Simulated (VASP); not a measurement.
# ZrHg3 (P4/mmm) in VASP: a series of runs

Runs on ZrHg3. Level: PBEsol. Tasks: single point.

Everything below comes from runs of VASP 6.6.1. Logs are shortened: lines on timing, memory, paths and dates and some standing lists are left out, and cuts for length are marked.

## 1. The cell of the first run

The structure is tetragonal, space group P4/mmm (No. 123). Conventional cell: a = 4.365 Å, b = 4.365 Å, c = 4.278 Å, α = 90.00°, β = 90.00°, γ = 90.00°. Zr (site symmetry 4/mmm) has 12 Hg at 3.06 to 3.09 Å within 4.0 Å. Hg (site symmetry mmm) has 4 Zr at 3.06 Å and 8 Hg at 3.06 to 3.09 Å within 4.0 Å. Within 4.0 Å of Hg (site symmetry 4/mmm) lie 8 Hg at 3.06 Å and 4 Zr at 3.09 Å.

## 2. Single point, PBEsol (zz strain of -2 %)

INCAR reads:

```
SYSTEM = ZrHg3
PREC = Accurate
ENCUT = 520
EDIFF = 1E-6
ISMEAR = -1
SIGMA = 0.05
LREAL = .False.
LASPH = .True.
NELM = 60
ALGO = Normal
ISIF = 2
LWAVE = .False.
LCHARG = .False.
GGA = PS
NBANDS = 32
```

KPOINTS reads:

```
Automatic mesh
0
Gamma
  8 8 8
  0 0 0
```

POSCAR reads:

```
ZrHg3
1.0
    4.3652000000      0.0000000000      0.0000000000
    0.0000000000      4.3652000000      0.0000000000
    0.0000000000      0.0000000000      4.2778960000
Zr Hg
1 3
Direct
    0.0000000000      0.0000000000      0.0000000000
    0.0000000000      0.5000000000      0.5000000000
    0.5000000000      0.0000000000      0.5000000000
    0.5000000000      0.5000000000      0.0000000000
```

Potentials or basis: VASP PAW PBE potentials, release 64 (Zr_sv, Hg).

Launch:

```
$ cat potpaw_PBE.64/Zr_sv/POTCAR potpaw_PBE.64/Hg/POTCAR > POTCAR
$ mpirun -np 1 vasp_std > vasp.out
```

OUTCAR:

```text
SYSTEM = ZrHg3
   PREC = Accurate
   ENCUT = 520
   EDIFF = 1E-6
   ISMEAR = -1
   LREAL = .False.
   LASPH = .True.
   NELM = 60
   ISIF = 2
   GGA = PS

 ion  position               nearest neighbor table
   1  0.000  0.000  0.000-   2 3.06   3 3.06   2 3.06   3 3.06   2 3.06   2 3.06   3 3.06   3 3.06
                             4 3.09   4 3.09   4 3.09   4 3.09
   2  0.000  0.500  0.500-   1 3.06   4 3.06   1 3.06   4 3.06   1 3.06   1 3.06   4 3.06   4 3.06
                             3 3.09   3 3.09   3 3.09   3 3.09
   3  0.500  0.000  0.500-   1 3.06   4 3.06   1 3.06   4 3.06   4 3.06   4 3.06   1 3.06   1 3.06
                             2 3.09   2 3.09   2 3.09   2 3.09
   4  0.500  0.500  0.000-   2 3.06   3 3.06   2 3.06   3 3.06   3 3.06   3 3.06   2 3.06   2 3.06
                             1 3.09   1 3.09   1 3.09   1 3.09

  LATTYP: Found a simple tetragonal cell.
 ALAT       =     4.3652000000
 C/A-ratio  =     0.9800000000

  Lattice vectors:

 A1 = (   4.3652000000,   0.0000000000,   0.0000000000)
 A2 = (   0.0000000000,   4.3652000000,   0.0000000000)
 A3 = (   0.0000000000,   0.0000000000,   4.2778960000)

Analysis of symmetry for initial positions (statically):
=====================================================================
 Subroutine PRICEL returns:
 Original cell was already a primitive cell.

 Routine SETGRP: Setting up the symmetry group for a
 simple tetragonal supercell.

 Subroutine GETGRP returns: Found 16 space group operations
 (whereof 16 operations were pure point group operations)
 out of a pool of 16 trial point group operations.

The static configuration has the point symmetry D_4h.

Analysis of symmetry for dynamics (positions and initial velocities):
=====================================================================
 Subroutine PRICEL returns:
 Original cell was already a primitive cell.

 Routine SETGRP: Setting up the symmetry group for a
 simple tetragonal supercell.

 Subroutine GETGRP returns: Found 16 space group operations
 (whereof 16 operations were pure point group operations)
 out of a pool of 16 trial point group operations.

The dynamic configuration has the point symmetry D_4h.

 Subroutine INISYM returns: Found 16 space group operations
 (whereof 16 operations are pure point group operations),
 and found     1 'primitive' translations

----------------------------------------------------------------------------------------
[... 90 lines left out ...]
   ICHARG =      2    charge: 1-file 2-atom 10-const
   ISPIN  =      1    spin polarized calculation?
   LNONCOLLINEAR =      F non collinear calculations
   LSORBIT =      F    spin-orbit coupling
   LASPH  =      T    aspherical Exc in radial PAW
   ENCUT  =  520.0 eV  38.22 Ry    6.18 a.u.   8.12  8.12  7.95*2*pi/ulx,y,z
   NELM   =     60;   NELMIN=  2; NELMDL= -5     # of ELM steps
   EDIFF  = 0.1E-05   stopping-criterion for ELM
   LREAL  =      F    real-space projection
   EDIFFG = 0.1E-04   stopping-criterion for IOM
   NSW    =      0    number of steps for IOM
   IBRION =     -1    ionic relax: 0-MD 1-quasi-New 2-CG
   NFREE  =      0    steps in history (QN), initial steepest desc. (CG)
   ISIF   =      2    stress and relaxation
   ISYM   =      2    0-nonsym 1-usesym 2-fastsym
   POTIM  = 0.5000    time-step for ionic-motion
   TEBEG  =    0.0;   TEEND  =   0.0 temperature during run
   PSTRESS=    0.0 pullay stress
   NELECT =      48.0000    total number of electrons
   NUPDOWN=      -1.0000    fix difference up-down
   EMIN   =  10.00;   EMAX   =-10.00  energy-range for DOS
   EFERMI =   0.00;   METHOD = LEGACY
   ISMEAR =    -1;   SIGMA  =   0.05  broadening in eV -4-tet -1-fermi 0-gaus
   EFERMI_NEDOS =   21; number of points for ismear=-14 and -15
   IALGO  =     38    algorithm
   IMIX   =      4    mixing-type and parameters
     AMIX     =   0.40;   BMIX     =  1.00
     AMIX_MAG =   1.60;   BMIX_MAG =  1.00
  volume/ion in A,a.u.               =      20.38       137.52
  Fermi-wavevector in a.u.,A,eV,Ry     =   1.372174  2.593032 25.617872  1.882860
  Thomas-Fermi vector in A             =   2.497804
   LORBIT       =      0    0 simple, 1 ext, 2 COOP (PROOUT), +10 PAW based schemes
   GGA     = PS    functional components
   LHFCALC =     F    Hartree Fock is set to
   AEXX    =    0.0000 exact exchange contribution
   IVDW    =     0    specifies the selected vdW correction
   LEPSILON=     F    determine dielectric tensor
   LRPA    =     F    only Hartree local field effects (RPA)
 non-spin polarized calculation
  energy-cutoff  :      520.00
  volume of cell :       81.52
 maximum number of plane-waves:      2240
   NGX = 17   NGY = 17   NGZ = 15

 number of electron      47.9999999 magnetization

 Free energy of the ion-electron system (eV)
  ---------------------------------------------------
  ext. energy  EPLUGINS =         0.00000000
  ---------------------------------------------------
  free energy    TOTEN  =       -11.54302002 eV

  energy without entropy =      -11.51306651  energy(sigma->0) =      -11.52804327

 E-fermi :   5.5041     XC(G=0): -11.8892

 val. band max:        5.4994788152   @ k =   0.2500   0.2500   0.2500
 cond. band min:       5.5093005122   @ k =   0.3750   0.2500   0.0000
 fundamental gap:      0.0098216970
 Fermi energy:         5.5040531992

 k-point     1 :       0.0000    0.0000    0.0000
  band No.  band energies     occupation
      1     -43.6432      2.00000
      2     -21.6989      2.00000
      3     -21.6989      2.00000
      4     -21.6849      2.00000
      5      -4.2119      2.00000
      6      -3.0033      2.00000
[... 829 lines left out ...]
     31      11.8953      0.00000
     32      13.4127      0.00000

 [... further k-points ...]
[... 5 lines left out ...]
  --------------------------------------------------------------------------------------
  -------------------------------------------------------------------------------------
  Total        1.2705553      1.2705553      1.2572104      0.0000000      0.0000000      0.0000000
  in kB       24.9727081     24.9727081     24.7104138      0.0000000      0.0000000      0.0000000
  external PRESSURE =      24.8852767 kB  Pullay stress =       0.0000000 kB

 VOLUME and BASIS-vectors are now :
 -----------------------------------------------------------------------------
  energy-cutoff  :      520.00
  volume of cell :       81.52
      direct lattice vectors                 reciprocal lattice vectors
     4.365200000  0.000000000  0.000000000     0.229084578  0.000000000  0.000000000
     0.000000000  4.365200000  0.000000000     0.000000000  0.229084578  0.000000000
     0.000000000  0.000000000  4.277896000     0.000000000  0.000000000  0.233759773

 POSITION                                       TOTAL-FORCE (eV/Angst)
 -----------------------------------------------------------------------------------
      0.00000      0.00000      0.00000         0.000000      0.000000      0.000000
      0.00000      2.18260      2.13895         0.000000      0.000000      0.000000
      2.18260      0.00000      2.13895         0.000000      0.000000      0.000000
      2.18260      2.18260      0.00000         0.000000      0.000000      0.000000
 -----------------------------------------------------------------------------------
    total drift:                                0.000000     -0.000000     -0.000000

  FREE ENERGIE OF THE ION-ELECTRON SYSTEM (eV)
  ---------------------------------------------------
  free  energy   TOTEN  =       -11.5430200244 eV

  energy  without entropy=      -11.5130665110  energy(sigma->0) =      -11.52804327
```

It took 93 s on 1 thread of Intel Xeon Platinum 8488C (Sapphire Rapids), shared host; peak memory 0.29 GiB.

Results:

| Quantity | Value |
| --- | --- |
| Free energy | -11.5430 eV |
| Pressure | 2.5 GPa |
| Band gap on the k mesh | zero (bands 24 and 25 overlap by 2.09 eV) |

Caveat: the cell differs from its parent crystal (zz strain of -2 %); the PAW data sets were made with another functional, which shifts forces and pressure a little; spin-orbit coupling is left out, which moves the levels of the heavy elements.

## 3. Single point, PBEsol (zz strain of -1 %)

INCAR reads:

```
  ALGO = Normal
  EDIFF = 1E-6
  ENCUT = 520
  GGA = PS
  ISIF = 2
  ISMEAR = -1
  LASPH = T
  LCHARG = F
  LREAL = F
  LWAVE = F
  NBANDS = 32
  NELM = 100
  PREC = Accurate
  SIGMA = 0.05
```

KPOINTS reads:

```
k-points
0
Gamma
  8 8 8
```

POSCAR, as its differences from that of step 2:

```diff
@@ -4,3 +4,3 @@
     0.0000000000      4.3652000000      0.0000000000
-    0.0000000000      0.0000000000      4.2778960000
+    0.0000000000      0.0000000000      4.3215480000
 Zr Hg
```

Potentials or basis: VASP PAW PBE potentials, release 64 (Zr_sv, Hg).

Launch:

```
$ cat potpaw_PBE.64/Zr_sv/POTCAR potpaw_PBE.64/Hg/POTCAR > POTCAR
$ mpirun -np 1 vasp_std > vasp.out
```

Wall time 94 s (1 thread of Intel Xeon Platinum 8488C (Sapphire Rapids), shared host); peak memory 0.29 GiB.

The run converged. Its results:

| Item | Value |
| --- | --- |
| Free energy | -11.5532 eV |
| Pressure | 1.3 GPa |
| Band gap on the k mesh | zero (bands 24 and 25 overlap by 2.08 eV) |

Stress tensor (GPa, compression positive):
```
1.36 0.00 0.00
0.00 1.36 0.00
0.00 0.00 1.29
```

Levels at points of the mesh, in eV from the Fermi level:
```csv
k point,band 21,band 22,band 23,band 24,band 25,band 26,band 27,band 28
"(0.00, 0.00, 0.00)",-0.94,-0.82,0.00,0.00,0.14,2.20,2.24,2.24
"(0.50, 0.00, 0.00)",-5.68,-0.53,-0.48,-0.14,0.69,1.45,2.11,4.34
"(0.50, 0.50, 0.00)",-3.62,-3.62,-3.01,0.20,0.20,1.66,2.53,2.95
"(0.00, 0.00, 0.50)",-5.71,-0.55,-0.55,-0.18,0.59,1.56,2.06,4.39
"(0.50, 0.00, 0.50)",-3.56,-3.55,-3.01,0.16,0.20,1.72,2.62,2.91
"(0.50, 0.50, 0.50)",-2.67,-2.61,-2.27,-1.29,-1.29,-1.25,2.28,2.30
```

Caveat: the cell differs from its parent crystal (zz strain of -1 %); the PAW data sets were made with another functional, which shifts forces and pressure a little; spin-orbit coupling is left out, which moves the levels of the heavy elements.

## 4. Single point, PBEsol (zz strain of +1 %)

INCAR reads:

```
PREC     = Accurate       # precision mode
ENCUT    = 520            # plane-wave cutoff, eV
EDIFF    = 1E-6           # SCF threshold, eV
ISMEAR   = -1             # smearing method
SIGMA    = 0.05           # smearing width, eV
LREAL    = F              # projectors in reciprocal space
LASPH    = T              # aspherical terms in the spheres
NELM     = 80             # most SCF steps
ALGO     = Normal         # electronic algorithm
ISIF     = 2              # what is computed and relaxed
LWAVE    = F              # write WAVECAR
LCHARG   = F              # write CHGCAR
GGA      = PS             # functional
NBANDS   = 32             # bands
```

KPOINTS reads:

```
regular mesh
0
Gamma
  8 8 8
```

POSCAR, as its differences from that of step 3:

```diff
@@ -4,3 +4,3 @@
     0.0000000000      4.3652000000      0.0000000000
-    0.0000000000      0.0000000000      4.3215480000
+    0.0000000000      0.0000000000      4.4088520000
 Zr Hg
```

Launch:

```
$ cat potpaw_PBE.64/Zr_sv/POTCAR potpaw_PBE.64/Hg/POTCAR > POTCAR
$ mpirun -np 1 vasp_std > vasp.out
```

Run time: 1.8 min. Hardware: 1 thread of Intel Xeon Platinum 8488C (Sapphire Rapids), shared host; peak memory 0.3 GiB.

Results (log left out):

```yaml
Free_energy: -11.5571 eV
Pressure: -0.7 GPa
Band_gap_on_the_k_mesh: zero (bands 24 and 25 overlap by 2.01 eV)
```

Levels at points of the mesh, in eV from the Fermi level:
| k point | band 21 | band 22 | band 23 | band 24 | band 25 | band 26 | band 27 | band 28 |
| --- | --- | --- | --- | --- | --- | --- | --- | --- |
| (0.00, 0.00, 0.00) | -0.98 | -0.86 | -0.02 | 0.11 | 0.11 | 2.14 | 2.14 | 2.18 |
| (0.50, 0.00, 0.00) | -5.71 | -0.54 | -0.49 | -0.17 | 0.54 | 1.49 | 2.01 | 4.24 |
| (0.50, 0.50, 0.00) | -3.55 | -3.55 | -2.95 | 0.16 | 0.16 | 1.70 | 2.56 | 2.83 |
| (0.00, 0.00, 0.50) | -5.68 | -0.47 | -0.47 | -0.13 | 0.63 | 1.38 | 2.06 | 4.32 |
| (0.50, 0.00, 0.50) | -3.62 | -3.60 | -2.95 | 0.17 | 0.21 | 1.65 | 2.48 | 2.87 |
| (0.50, 0.50, 0.50) | -2.66 | -2.66 | -2.18 | -1.27 | -1.24 | -1.24 | 2.22 | 2.23 |

Caveat: the cell differs from its parent crystal (zz strain of +1 %); the PAW data sets were made with another functional, which shifts forces and pressure a little; spin-orbit coupling is left out, which moves the levels of the heavy elements.

## 5. Single point, PBEsol (zz strain of +2 %)

INCAR reads:

```
SYSTEM = ZrHg3
  PREC = Accurate
  ENCUT = 520
  EDIFF = 1E-6
  ISMEAR = -1
  SIGMA = 0.05
  LREAL = .FALSE.
  LASPH = .TRUE.
  NELM = 80
  ALGO = Normal
  ISIF = 2
  LWAVE = .FALSE.
  LCHARG = .FALSE.
  GGA = PS
  NBANDS = 32
```

KPOINTS reads:

```
Automatic mesh
0
G
  8 8 8
  0 0 0
```

POSCAR, as its differences from that of step 4:

```diff
@@ -4,3 +4,3 @@
     0.0000000000      4.3652000000      0.0000000000
-    0.0000000000      0.0000000000      4.4088520000
+    0.0000000000      0.0000000000      4.4525040000
 Zr Hg
```

Launch:

```
$ cat potpaw_PBE.64/Zr_sv/POTCAR potpaw_PBE.64/Hg/POTCAR > POTCAR
$ mpirun -np 1 vasp_std > vasp.out
```

Run time: 1.7 min. Hardware: 1 thread of Intel Xeon Platinum 8488C (Sapphire Rapids), shared host; peak memory 0.3 GiB.

The run converged. Its results:

| Property | Result |
| --- | --- |
| Free energy | -11.5513 eV |
| Pressure | -1.7 GPa |
| Band gap on the k mesh | zero (bands 24 and 25 overlap by 1.95 eV) |

Stress tensor (GPa, compression positive):
```
-1.64  0.00  0.00
 0.00 -1.64  0.00
 0.00  0.00 -1.76
```

Levels at points of the mesh, in eV from the Fermi level:
| k point | band 22 | band 23 | band 24 | band 25 | band 26 | band 27 |
| --- | --- | --- | --- | --- | --- | --- |
| (0.00, 0.00, 0.00) | -0.83 | -0.10 | 0.17 | 0.17 | 2.09 | 2.09 |
| (0.50, 0.00, 0.00) | -0.57 | -0.47 | -0.19 | 0.46 | 1.50 | 1.96 |
| (0.50, 0.50, 0.00) | -3.51 | -2.92 | 0.14 | 0.14 | 1.71 | 2.57 |
| (0.00, 0.00, 0.50) | -0.44 | -0.44 | -0.11 | 0.65 | 1.30 | 2.05 |
| (0.50, 0.00, 0.50) | -3.62 | -2.92 | 0.15 | 0.23 | 1.61 | 2.41 |
| (0.50, 0.50, 0.50) | -2.66 | -2.14 | -1.28 | -1.21 | -1.21 | 2.18 |

Caveat: the cell differs from its parent crystal (zz strain of +2 %); the PAW data sets were made with another functional, which shifts forces and pressure a little; spin-orbit coupling is left out, which moves the levels of the heavy elements.

## 6. Summary

| cell | gap on the mesh (eV) | pressure (GPa) |
| --- | --- | --- |
| a = 4.365, b = 4.365, c = 4.278 Å, 4 atoms | none | 2.5 |
| a = 4.365, b = 4.365, c = 4.322 Å, 4 atoms | none | 1.3 |
| a = 4.365, b = 4.365, c = 4.409 Å, 4 atoms | none | -0.7 |
| a = 4.365, b = 4.365, c = 4.453 Å, 4 atoms | none | -1.7 |

Alike in all rows: task single point; level PBEsol; potentials or basis VASP PAW PBE potentials, release 64 (Zr_sv, Hg); no spin polarisation; k mesh 8 × 8 × 8; cutoff (eV) 520; smearing fermi-dirac 0.05 eV.

Caveats: the PAW data sets were made with another functional, which shifts forces and pressure a little; spin-orbit coupling is left out, which moves the levels of the heavy elements.

Total energies depend on the potentials used, so only differences within one code and one set of settings carry meaning.
